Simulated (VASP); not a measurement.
# La2MgAl3 in VASP: single point with PBEsol

Aim: the single point of La2MgAl3 with PBEsol.

All numbers are computed with VASP 6.6.1; they aren't measurements. Logs are shortened: lines on timing, memory, paths and dates and some standing lists are left out, and cuts for length are marked.

## Step 1: The cell of the first run

The cell holds a repeated cell, 12 atoms: a = 11.498 Å, b = 5.749 Å, c = 5.749 Å, α = 60.82°, β = 60.82°, γ = 60.82°.

## Step 2: Single point, PBEsol

Contents of INCAR:

```
SYSTEM = La2MgAl3
PREC = Accurate
ENCUT = 520
EDIFF = 1E-6
ISMEAR = 0
SIGMA = 0.05
LREAL = .False.
LASPH = .True.
NELM = 100
ALGO = Normal
ISIF = 2
LWAVE = .False.
LCHARG = .True.
GGA = PS
LELF = .True.
LVHAR = .True.
NBANDS = 45
```

Contents of KPOINTS:

```
regular mesh
0
Gamma
  2 3 3
  0 0 0
```

Contents of POSCAR:

```
La2MgAl3
1.0
    5.8203481835      3.3603795906      9.3296961524
   -2.9101740918      1.6801897953      4.6648480762
    0.0000000000     -3.3603795905      4.6648480762
Al La Mg
6 4 2
Direct
    0.0000000000      0.5000000000      1.0000000000
    0.2500000000      0.0000000000      1.0000000000
    0.5000000000      1.0000000000      0.5000000000
    0.5000000000      0.5000000000      1.0000000000
    0.7500000000      0.0000000000      1.0000000000
    1.0000000000      1.0000000000      0.5000000000
    0.3098697223      0.6197394446      0.6197394446
    0.1901302777      0.3802605554      0.3802605554
    0.8098697223      0.6197394446      0.6197394446
    0.6901302777      0.3802605554      0.3802605554
    0.5000000000      1.0000000000      1.0000000000
    1.0000000000      1.0000000000      1.0000000000
```

Potentials or basis: VASP PAW PBE potentials, release 64 (Al, La, Mg).

Run with:

```bash
> cat potpaw_PBE.64/Al/POTCAR potpaw_PBE.64/La/POTCAR potpaw_PBE.64/Mg/POTCAR > POTCAR
> mpirun -np 1 vasp_std > vasp.out
```

OUTCAR:

```text
SYSTEM = La2MgAl3
   PREC = Accurate
   ENCUT = 520
   EDIFF = 1E-6
   ISMEAR = 0
   LREAL = .False.
   LASPH = .True.
   NELM = 100
   ISIF = 2
   GGA = PS

 ion  position               nearest neighbor table
   1  0.000  0.500  0.000-  12 2.87  12 2.87   6 2.91   6 2.91   5 2.91   2 2.91   8 3.36   9 3.36
                             7 3.36  10 3.36   9 3.43   8 3.43
   2  0.250  0.000  0.000-  11 2.87  12 2.87   6 2.91   3 2.91   1 2.91   4 2.91   8 3.36   7 3.36
                             7 3.36   8 3.36   7 3.43   8 3.43
   3  0.500  0.000  0.500-  11 2.87  11 2.87   5 2.91   2 2.91   4 2.91   4 2.91   9 3.36   8 3.36
                             7 3.36  10 3.36   7 3.43  10 3.43
   4  0.500  0.500  0.000-  11 2.87  11 2.87   3 2.91   3 2.91   5 2.91   2 2.91  10 3.36   7 3.36
                             8 3.36   9 3.36   7 3.43  10 3.43
   5  0.750  0.000  0.000-  11 2.87  12 2.87   3 2.91   6 2.91   4 2.91   1 2.91  10 3.36   9 3.36
                             9 3.36  10 3.36   9 3.43  10 3.43
   6  0.000  0.000  0.500-  12 2.87  12 2.87   2 2.91   5 2.91   1 2.91   1 2.91  10 3.36   7 3.36
                             9 3.36   8 3.36   9 3.43   8 3.43
   7  0.310  0.620  0.620-   8 3.35   4 3.36   2 3.36   1 3.36   6 3.36   3 3.36   2 3.36  11 3.42
                            12 3.42  11 3.42   4 3.43   2 3.43   3 3.43   8 3.61  10 3.61   8 3.61
   8  0.190  0.380  0.380-   7 3.35   1 3.36   2 3.36   4 3.36   3 3.36   6 3.36   2 3.36  12 3.42
                            11 3.42  12 3.42   1 3.43   2 3.43   6 3.43   7 3.61   9 3.61   7 3.61
   9  0.810  0.620  0.620-  10 3.35   1 3.36   5 3.36   4 3.36   3 3.36   6 3.36   5 3.36  12 3.42
                            11 3.42  12 3.42   1 3.43   5 3.43   6 3.43  10 3.61   8 3.61  10 3.61
  10  0.690  0.380  0.380-   9 3.35   4 3.36   5 3.36   1 3.36   6 3.36   3 3.36   5 3.36  11 3.42
                            12 3.42  11 3.42   4 3.43   5 3.43   3 3.43   9 3.61   7 3.61   9 3.61
  11  0.500  0.000  0.000-   3 2.87   3 2.87   5 2.87   2 2.87   4 2.87   4 2.87  10 3.42   7 3.42
                             9 3.42   8 3.42   7 3.42  10 3.42
  12  0.000  0.000  0.000-   6 2.87   6 2.87   2 2.87   5 2.87   1 2.87   1 2.87   8 3.42   9 3.42
                            10 3.42   7 3.42   9 3.42   8 3.42

  LATTYP: Found a base centered monoclinic cell.
 ALAT       =     9.9164197818
 B/A-ratio  =     0.5869404797
 C/A-ratio  =     1.0166107318
 COS(beta)  =    -0.3388702439

  Lattice vectors:

 A1 = (   0.0000000000,   3.3603795905,  -4.6648480762)
 A2 = (   2.9101740918,  -1.6801897953,  -4.6648480762)
 A3 = (  -8.7305222753,  -5.0405693858,   0.0000000000)

Analysis of symmetry for initial positions (statically):
=====================================================================
 Subroutine PRICEL returns following result:

  LATTYP: Found a trigonal (rhomboedric) cell.
 ALAT       =     5.7491702503
 COS(alpha) =     0.4875428033

  Lattice vectors:

 A1 = (   2.9101740918,   1.6801897953,   4.6648480762)
 A2 = (  -2.9101740918,   1.6801897953,   4.6648480762)
 A3 = (   0.0000000000,  -3.3603795905,   4.6648480762)

   2 primitive cells build up your supercell.

 Routine SETGRP: Setting up the symmetry group for a
 base centered monoclinic supercell.

 Subroutine GETGRP returns: Found  4 space group operations
 (whereof  4 operations were pure point group operations)
 out of a pool of  4 trial point group operations.

The static configuration has the point symmetry C_2h.

Analysis of symmetry for dynamics (positions and initial velocities):
=====================================================================
 Subroutine PRICEL returns following result:

  LATTYP: Found a trigonal (rhomboedric) cell.
 ALAT       =     5.7491702503
 COS(alpha) =     0.4875428033

  Lattice vectors:

 A1 = (   2.9101740918,   1.6801897953,   4.6648480762)
 A2 = (  -2.9101740918,   1.6801897953,   4.6648480762)
 A3 = (   0.0000000000,  -3.3603795905,   4.6648480762)

   2 primitive cells build up your supercell.

 Routine SETGRP: Setting up the symmetry group for a
 base centered monoclinic supercell.

 Subroutine GETGRP returns: Found  4 space group operations
 (whereof  4 operations were pure point group operations)
 out of a pool of  4 trial point group operations.

The dynamic configuration has the point symmetry C_2h.

 Subroutine INISYM returns: Found  4 space group operations
 (whereof  4 operations are pure point group operations),
[... 44 lines left out ...]
     0.042952757  0.024798786  0.017864104     0.500000000 -0.000000000  0.000000000
    -0.057270342  0.033065048  0.023818806    -0.000000000  0.333333333  0.000000000
     0.000000000 -0.066130095  0.023818806     0.000000000  0.000000000  0.333333333

  Length of vectors
     0.052716651  0.070288868  0.070288868

  Shift w.r.t. Gamma in fractional coordinates (k-lattice)
     0.000000000  0.000000000  0.000000000

 Subroutine IBZKPT returns following result:
 ===========================================

 Found      8 irreducible k-points:

 Following reciprocal coordinates:
            Coordinates               Weight
  0.000000  0.000000  0.000000      1.000000
  0.500000 -0.000000  0.000000      1.000000
  0.000000  0.333333  0.000000      4.000000
  0.500000  0.333333 -0.000000      4.000000
 -0.000000  0.333333  0.333333      2.000000
  0.500000  0.333333  0.333333      2.000000
  0.000000 -0.333333  0.333333      2.000000
  0.500000 -0.333333  0.333333      2.000000
   k-points           NKPTS =      8   k-points in BZ     NKDIM =      8   number of bands    NBANDS=     45
   number of dos      NEDOS =    301   number of ions     NIONS =     12
   total plane-waves  NPLWV = 207360
   dimension x,y,z NGX =    90 NGY =   48 NGZ =   48
   dimension x,y,z NGXF=   180 NGYF=   96 NGZF=   96
   ions per type =               6   4   2
   NGX,Y,Z   is equivalent  to a cutoff of  13.01, 13.88, 13.88 a.u.
   NGXF,Y,Z  is equivalent  to a cutoff of  26.02, 27.76, 27.76 a.u.
 SYSTEM =  La2MgAl3
   PREC   = accura    normal or accurate (medium, high low for compatibility)
   ISTART =      0    job   : 0-new  1-cont  2-samecut
   ICHARG =      2    charge: 1-file 2-atom 10-const
   ISPIN  =      1    spin polarized calculation?
   LNONCOLLINEAR =      F non collinear calculations
   LSORBIT =      F    spin-orbit coupling
   LASPH  =      T    aspherical Exc in radial PAW
   ENCUT  =  520.0 eV  38.22 Ry    6.18 a.u.  21.38 10.69 10.69*2*pi/ulx,y,z
   NELM   =    100;   NELMIN=  2; NELMDL= -5     # of ELM steps
   EDIFF  = 0.1E-05   stopping-criterion for ELM
   LREAL  =      F    real-space projection
   EDIFFG = 0.1E-04   stopping-criterion for IOM
   NSW    =      0    number of steps for IOM
   IBRION =     -1    ionic relax: 0-MD 1-quasi-New 2-CG
   NFREE  =      0    steps in history (QN), initial steepest desc. (CG)
   ISIF   =      2    stress and relaxation
   ISYM   =      2    0-nonsym 1-usesym 2-fastsym
   POTIM  = 0.5000    time-step for ionic-motion
   TEBEG  =    0.0;   TEEND  =   0.0 temperature during run
   PSTRESS=    0.0 pullay stress
   NELECT =      66.0000    total number of electrons
   NUPDOWN=      -1.0000    fix difference up-down
   EMIN   =  10.00;   EMAX   =-10.00  energy-range for DOS
   EFERMI =   0.00;   METHOD = LEGACY
   ISMEAR =     0;   SIGMA  =   0.05  broadening in eV -4-tet -1-fermi 0-gaus
   EFERMI_NEDOS =   21; number of points for ismear=-14 and -15
   IALGO  =     38    algorithm
   IMIX   =      4    mixing-type and parameters
     AMIX     =   0.40;   BMIX     =  1.00
     AMIX_MAG =   1.60;   BMIX_MAG =  1.00
  volume/ion in A,a.u.               =      22.81       153.93
  Fermi-wavevector in a.u.,A,eV,Ry     =   1.018961  1.925557 14.126671  1.038281
  Thomas-Fermi vector in A             =   2.152448
   LORBIT       =      0    0 simple, 1 ext, 2 COOP (PROOUT), +10 PAW based schemes
   GGA     = PS    functional components
   LHFCALC =     F    Hartree Fock is set to
   AEXX    =    0.0000 exact exchange contribution
   IVDW    =     0    specifies the selected vdW correction
   LEPSILON=     F    determine dielectric tensor
   LRPA    =     F    only Hartree local field effects (RPA)
 non-spin polarized calculation
 Gauss-broadening in eV      SIGMA  =   0.05
  energy-cutoff  :      520.00
  volume of cell :      273.71
 maximum number of plane-waves:      7388
 NGX is ok and might be reduce to    90
   NGX = 43   NGY = 21   NGZ = 21

 number of electron      66.0000002 magnetization

 Free energy of the ion-electron system (eV)
  ---------------------------------------------------
  ext. energy  EPLUGINS =         0.00000000
  ---------------------------------------------------
  free energy    TOTEN  =       -54.19363090 eV

  energy without entropy =      -54.18558811  energy(sigma->0) =      -54.18960951

 E-fermi :   7.4624     XC(G=0): -10.0115

 val. band max:        7.4464718515   @ k =   0.5000  -0.0000   0.0000
 cond. band min:       7.4662156006   @ k =   0.5000   0.3333   0.3333
 fundamental gap:      0.0197437491
 Fermi energy:         7.4624083248

 k-point     1 :       0.0000    0.0000    0.0000
  band No.  band energies     occupation
      1     -25.1962      2.00000
      2     -25.1458      2.00000
      3     -24.9809      2.00000
      4     -24.9291      2.00000
      5      -9.4588      2.00000
      6      -9.4170      2.00000
[... 373 lines left out ...]
     44       9.1111      0.00000
     45       9.3247      0.00000

------------------------ aborting loop because EDIFF is reached ----------------------------------------

  FORCE on cell =-STRESS in cart. coord.  units (eV):
  Direction    XX          YY          ZZ          XY          YZ          ZX
  --------------------------------------------------------------------------------------
  -------------------------------------------------------------------------------------
  Total       -0.0255229      0.0394007     -0.6193063     -0.0562255      0.0534316      0.0925463
  in kB       -0.1493982      0.2306312     -3.6251001     -0.3291151      0.3127614      0.5417181
  external PRESSURE =      -1.1812890 kB  Pullay stress =       0.0000000 kB

 VOLUME and BASIS-vectors are now :
 -----------------------------------------------------------------------------
  energy-cutoff  :      520.00
  volume of cell :      273.71
      direct lattice vectors                 reciprocal lattice vectors
     5.820348184  3.360379591  9.329696152     0.085905514  0.049597571  0.035728209
    -2.910174092  1.680189795  4.664848076    -0.171811027  0.099195143  0.071456418
     0.000000000 -3.360379591  4.664848076     0.000000000 -0.198390286  0.071456418

 POSITION                                       TOTAL-FORCE (eV/Angst)
 -----------------------------------------------------------------------------------
     -1.45509      0.84009      2.33242        -0.000000     -0.000000     -0.000000
      1.45509      0.84009      2.33242         0.000000      0.000000     -0.000000
      2.91017      0.00000      6.99727        -0.000000      0.000000     -0.000000
      1.45509      2.52028      6.99727         0.000000     -0.000000     -0.000000
      4.36526      2.52028      6.99727         0.000000      0.000000     -0.000000
      0.00000     -1.68019      2.33242        -0.000000      0.000000     -0.000000
     -0.00000      0.00000      8.67297        -0.001803     -0.001041      0.076235
     -0.00000      0.00000      5.32157         0.001803      0.001041     -0.076235
      2.91017      1.68019     13.33782        -0.001803     -0.001041      0.076235
      2.91017      1.68019      9.98642         0.001803      0.001041     -0.076235
      2.91017      1.68019      4.66485        -0.000000      0.000000     -0.000000
      0.00000      0.00000      0.00000         0.000000     -0.000000     -0.000000
 -----------------------------------------------------------------------------------
    total drift:                               -0.000000      0.000000     -0.000000

  FREE ENERGIE OF THE ION-ELECTRON SYSTEM (eV)
  ---------------------------------------------------
  free  energy   TOTEN  =       -54.1936308998 eV

  energy  without entropy=      -54.1855881108  energy(sigma->0) =      -54.18960951
```

Wall time 2.6 min (1 thread of Intel Xeon 6975P-C (Granite Rapids), shared host); peak memory 0.52 GiB.

What came out:

```yaml
Free_energy: -54.1936 eV
Pressure: -0.1 GPa
Largest_force: 0.076 eV/Å
Band_gap_on_the_k_mesh: zero (bands 33 and 34 overlap by 0.85 eV)
```

Forces in eV/Å, atoms in the order of the input:
```
Al   0.000  0.000  0.000
Al   0.000  0.000  0.000
Al   0.000  0.000  0.000
Al   0.000  0.000  0.000
Al   0.000  0.000  0.000
Al   0.000  0.000  0.000
La  -0.002 -0.001  0.076
La   0.002  0.001 -0.076
La  -0.002 -0.001  0.076
La   0.002  0.001 -0.076
Mg   0.000  0.000  0.000
Mg   0.000  0.000  0.000
```

Stress tensor (GPa, compression positive):
```
-0.01 -0.03  0.05
-0.03  0.02  0.03
 0.05  0.03 -0.36
```

Caveat: the k points lie up to 0.44 Å⁻¹ apart, too coarse for converged energies and pressures of a metal; the PAW data sets were made with another functional, which shifts forces and pressure a little; spin-orbit coupling is left out, which moves the levels of the heavy elements.
